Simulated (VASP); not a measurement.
# InBi (F-43m) in VASP: further runs

The runs below take InBi through single point, with PBEsol.

All numbers are computed with VASP 6.6.1; they aren't measurements. Logs are shortened: lines on timing, memory, paths and dates and some standing lists are left out, and cuts for length are marked.

## (1) The cell of the first run

The structure is cubic, space group F-43m (No. 216). The conventional cell has a = 6.722 Å, b = 6.722 Å, c = 6.722 Å, α = 90.00°, β = 90.00°, γ = 90.00°. In (site symmetry -43m) has 4 Bi at 2.91 Å within 3.8 Å. Bi (site symmetry -43m) has 4 In at 2.91 Å within 3.8 Å.

## (2) Single point, PBEsol

The input, INCAR:

```
PREC = Accurate ; ENCUT = 500
EDIFF = 1E-6 ; ISMEAR = -1
SIGMA = 0.05 ; LREAL = F
LASPH = T ; NELM = 120
ALGO = Normal ; ISIF = 2
LWAVE = F ; LCHARG = F
GGA = PS ; NBANDS = 21
GGA_COMPAT = F
```

The input, KPOINTS:

```
regular mesh
0
Gamma
  9 9 9
```

The input, POSCAR:

```
InBi
1.0
    0.0000000000      3.3608293150      3.3608293150
    3.3608293150      0.0000000000      3.3608293150
    3.3608293150      3.3608293150      0.0000000000
In Bi
1 1
Direct
    0.0000000000      0.0000000000      0.0000000000
    0.2500000000      0.2500000000      0.2500000000
```

Potentials or basis: VASP PAW PBE potentials, release 64 (In_d, Bi_d).

Command:

```
> cat potpaw_PBE.64/In_d/POTCAR potpaw_PBE.64/Bi_d/POTCAR > POTCAR
> mpirun -np 1 vasp_std > vasp.out
```

OUTCAR:

```text
PREC = Accurate
   ENCUT = 500
   EDIFF = 1E-6
   ISMEAR = -1
   LREAL = F
   LASPH = T
   NELM = 120
   ISIF = 2
   GGA = PS

 ion  position               nearest neighbor table
   1  0.000  0.000  0.000-   2 2.91   2 2.91   2 2.91   2 2.91
   2  0.250  0.250  0.250-   1 2.91   1 2.91   1 2.91   1 2.91

  LATTYP: Found a face centered cubic cell.
 ALAT       =     6.7216586300

  Lattice vectors:

 A1 = (   0.0000000000,   3.3608293150,   3.3608293150)
 A2 = (   3.3608293150,   0.0000000000,   3.3608293150)
 A3 = (   3.3608293150,   3.3608293150,   0.0000000000)

Analysis of symmetry for initial positions (statically):
=====================================================================
 Subroutine PRICEL returns:
 Original cell was already a primitive cell.

 Routine SETGRP: Setting up the symmetry group for a
 face centered cubic supercell.

 Subroutine GETGRP returns: Found 24 space group operations
 (whereof 24 operations were pure point group operations)
 out of a pool of 48 trial point group operations.

The static configuration has the point symmetry T_d .

Analysis of symmetry for dynamics (positions and initial velocities):
=====================================================================
 Subroutine PRICEL returns:
 Original cell was already a primitive cell.

 Routine SETGRP: Setting up the symmetry group for a
 face centered cubic supercell.

 Subroutine GETGRP returns: Found 24 space group operations
 (whereof 24 operations were pure point group operations)
 out of a pool of 48 trial point group operations.

The dynamic configuration has the point symmetry T_d .

 Subroutine INISYM returns: Found 24 space group operations
 (whereof 24 operations are pure point group operations),
 and found     1 'primitive' translations

----------------------------------------------------------------------------------------

                                     Primitive cell

  volume of cell :      75.9223

  direct lattice vectors                    reciprocal lattice vectors
     0.000000000  3.360829315  3.360829315    -0.148772804  0.148772804  0.148772804
     3.360829315  0.000000000  3.360829315     0.148772804 -0.148772804  0.148772804
     3.360829315  3.360829315  0.000000000     0.148772804  0.148772804 -0.148772804

  length of vectors
[... 74 lines left out ...]
   ISTART =      0    job   : 0-new  1-cont  2-samecut
   ICHARG =      2    charge: 1-file 2-atom 10-const
   ISPIN  =      1    spin polarized calculation?
   LNONCOLLINEAR =      F non collinear calculations
   LSORBIT =      F    spin-orbit coupling
   LASPH  =      T    aspherical Exc in radial PAW
   ENCUT  =  500.0 eV  36.75 Ry    6.06 a.u.   8.67  8.67  8.67*2*pi/ulx,y,z
   NELM   =    120;   NELMIN=  2; NELMDL= -5     # of ELM steps
   EDIFF  = 0.1E-05   stopping-criterion for ELM
   LREAL  =      F    real-space projection
   EDIFFG = 0.1E-04   stopping-criterion for IOM
   NSW    =      0    number of steps for IOM
   IBRION =     -1    ionic relax: 0-MD 1-quasi-New 2-CG
   NFREE  =      0    steps in history (QN), initial steepest desc. (CG)
   ISIF   =      2    stress and relaxation
   ISYM   =      2    0-nonsym 1-usesym 2-fastsym
   POTIM  = 0.5000    time-step for ionic-motion
   TEBEG  =    0.0;   TEEND  =   0.0 temperature during run
   PSTRESS=    0.0 pullay stress
   NELECT =      28.0000    total number of electrons
   NUPDOWN=      -1.0000    fix difference up-down
   EMIN   =  10.00;   EMAX   =-10.00  energy-range for DOS
   EFERMI =   0.00;   METHOD = LEGACY
   ISMEAR =    -1;   SIGMA  =   0.05  broadening in eV -4-tet -1-fermi 0-gaus
   EFERMI_NEDOS =   21; number of points for ismear=-14 and -15
   IALGO  =     38    algorithm
   IMIX   =      4    mixing-type and parameters
     AMIX     =   0.40;   BMIX     =  1.00
     AMIX_MAG =   1.60;   BMIX_MAG =  1.00
  volume/ion in A,a.u.               =      37.96       256.17
  Fermi-wavevector in a.u.,A,eV,Ry     =   1.174008  2.218553 18.752839  1.378295
  Thomas-Fermi vector in A             =   2.310412
   LORBIT       =      0    0 simple, 1 ext, 2 COOP (PROOUT), +10 PAW based schemes
   GGA     = PS    functional components
   LHFCALC =     F    Hartree Fock is set to
   AEXX    =    0.0000 exact exchange contribution
   IVDW    =     0    specifies the selected vdW correction
   LEPSILON=     F    determine dielectric tensor
   LRPA    =     F    only Hartree local field effects (RPA)
 non-spin polarized calculation
  energy-cutoff  :      500.00
  volume of cell :       75.92
 maximum number of plane-waves:      1948
   NGX = 17   NGY = 17   NGZ = 17

 number of electron      28.0000007 magnetization

 Free energy of the ion-electron system (eV)
  ---------------------------------------------------
  ext. energy  EPLUGINS =         0.00000000
  ---------------------------------------------------
  free energy    TOTEN  =        -7.18316779 eV

  energy without entropy =       -7.17987577  energy(sigma->0) =       -7.18152178

 E-fermi :   4.4484     XC(G=0):  -8.7425

 val. band max:        4.4007461639   @ k =   0.1111   0.0000   0.0000
 cond. band min:       4.5184406548   @ k =   0.3333   0.0000   0.0000
 fundamental gap:      0.1176944909
 Fermi energy:         4.4484439894

 k-point     1 :       0.0000    0.0000    0.0000
  band No.  band energies     occupation
      1     -17.8842      2.00000
      2     -17.8842      2.00000
      3     -17.8842      2.00000
      4     -17.8553      2.00000
      5     -17.8553      2.00000
      6     -10.0517      2.00000
[... 565 lines left out ...]
     20      14.0283      0.00000
     21      14.8358      0.00000

 [... further k-points ...]

------------------------ aborting loop because EDIFF is reached ----------------------------------------

  FORCE on cell =-STRESS in cart. coord.  units (eV):
  Direction    XX          YY          ZZ          XY          YZ          ZX
  --------------------------------------------------------------------------------------
  -------------------------------------------------------------------------------------
  Total       -0.0161989     -0.0161989     -0.0161989      0.0000000      0.0000000      0.0000000
  in kB       -0.3418429     -0.3418429     -0.3418429      0.0000000      0.0000000      0.0000000
  external PRESSURE =      -0.3418429 kB  Pullay stress =       0.0000000 kB

 VOLUME and BASIS-vectors are now :
 -----------------------------------------------------------------------------
  energy-cutoff  :      500.00
  volume of cell :       75.92
      direct lattice vectors                 reciprocal lattice vectors
     0.000000000  3.360829315  3.360829315    -0.148772804  0.148772804  0.148772804
     3.360829315  0.000000000  3.360829315     0.148772804 -0.148772804  0.148772804
     3.360829315  3.360829315  0.000000000     0.148772804  0.148772804 -0.148772804

 POSITION                                       TOTAL-FORCE (eV/Angst)
 -----------------------------------------------------------------------------------
      0.00000      0.00000      0.00000        -0.000000     -0.000000     -0.000000
      1.68041      1.68041      1.68041         0.000000      0.000000      0.000000
 -----------------------------------------------------------------------------------
    total drift:                                0.000000      0.000000      0.000000

  FREE ENERGIE OF THE ION-ELECTRON SYSTEM (eV)
  ---------------------------------------------------
  free  energy   TOTEN  =        -7.1831677863 eV

  energy  without entropy=       -7.1798757729  energy(sigma->0) =       -7.18152178
```

OSZICAR:

```text
N       E                     dE             d eps       ncg     rms          rms(c)
DAV:   1     0.255519947585E+03    0.25552E+03   -0.14043E+04  1470   0.154E+03
DAV:   2     0.150589430115E+02   -0.24046E+03   -0.23548E+03  1485   0.398E+02
DAV:   3    -0.643967567983E+01   -0.21499E+02   -0.21370E+02  1814   0.137E+02
DAV:   4    -0.723398923198E+01   -0.79431E+00   -0.79407E+00  1778   0.287E+01
DAV:   5    -0.728049279250E+01   -0.46504E-01   -0.46502E-01  2275   0.592E+00    0.295E+00
DAV:   6    -0.720053071148E+01    0.79962E-01   -0.13167E-01  1936   0.511E+00    0.160E+00
DAV:   7    -0.718317846729E+01    0.17352E-01   -0.57509E-02  2264   0.250E+00    0.346E-01
DAV:   8    -0.718277762917E+01    0.40084E-03   -0.63755E-03  1866   0.981E-01    0.119E-01
DAV:   9    -0.718311364881E+01   -0.33602E-03   -0.63258E-04  1995   0.211E-01    0.434E-02
DAV:  10    -0.718315534431E+01   -0.41695E-04   -0.75451E-05  1720   0.802E-02    0.856E-03
DAV:  11    -0.718316631337E+01   -0.10969E-04   -0.11377E-05  1491   0.297E-02    0.585E-03
DAV:  12    -0.718316761591E+01   -0.13025E-05   -0.26427E-06  1410   0.127E-02    0.249E-03
DAV:  13    -0.718316778629E+01   -0.17038E-06   -0.22863E-07  1125   0.502E-03
   1 F= -.71831678E+01 E0= -.71815218E+01  d E =-.329201E-02
```

Run time: 67 s. Hardware: 1 thread of Intel Xeon 8481C, shared host; peak memory 0.22 GiB.

What came out:

```
Free energy            : -7.1832 eV
Pressure               : 0.0 GPa
Band gap on the k mesh : zero (bands 14 and 15 overlap by 0.19 eV)
```

Caveat: the PAW data sets were made with another functional, which shifts forces and pressure a little; spin-orbit coupling is left out, which moves the levels of the heavy elements.

## (3) Single point, PBEsol

This run uses another cell than the first one, of 38.74 Å³/atom.

The input, INCAR:

```
PREC     = Accurate       # precision mode
ENCUT    = 500            # plane-wave cutoff, eV
EDIFF    = 1E-6           # SCF threshold, eV
ISMEAR   = -1             # smearing method
SIGMA    = 0.05           # smearing width, eV
LREAL    = F              # projectors in reciprocal space
LASPH    = T              # aspherical terms in the spheres
NELM     = 120            # most SCF steps
ALGO     = Normal         # electronic algorithm
ISIF     = 2              # what is computed and relaxed
LWAVE    = F              # write WAVECAR
LCHARG   = T              # write CHGCAR
GGA      = PS             # functional
LELF     = T              # ELF
LVHAR    = T            
NBANDS   = 21             # bands
GGA_COMPAT= F
```

KPOINTS is that of step 2.

The input, POSCAR:

```
InBi
1.0
    0.0000000000      3.3835383100      3.3835383100
    3.3835383100      0.0000000000      3.3835383100
    3.3835383100      3.3835383100      0.0000000000
In Bi
1 1
Direct
    0.0000000000      0.0000000000      0.0000000000
    0.2500000000      0.2500000000      0.2500000000
```

Potentials or basis: VASP PAW PBE potentials, release 64 (In_d, Bi_d).

Command:

```
> cat potpaw_PBE.64/In_d/POTCAR potpaw_PBE.64/Bi_d/POTCAR > POTCAR
> mpirun -np 1 vasp_std > vasp.out
```

Run time: 41 s. Hardware: 1 thread of Intel Xeon (Emerald Rapids), shared host; peak memory 0.23 GiB.

It converged, with:

```
Free energy            : -7.1800 eV
Pressure               : -0.7 GPa
Band gap on the k mesh : zero (bands 14 and 15 overlap by 0.21 eV)
```

Levels at points of the mesh, in eV from the Fermi level:
```csv
k point,band 11,band 12,band 13,band 14,band 15,band 16,band 17,band 18
"(0.00, 0.00, 0.00)",-11.46,-1.85,0.11,0.11,0.11,2.94,2.94,2.94
```

Caveat: the PAW data sets were made with another functional, which shifts forces and pressure a little; spin-orbit coupling is left out, which moves the levels of the heavy elements.

The gap in the log of VASP goes by the Fermi energy; the results here count the filled bands.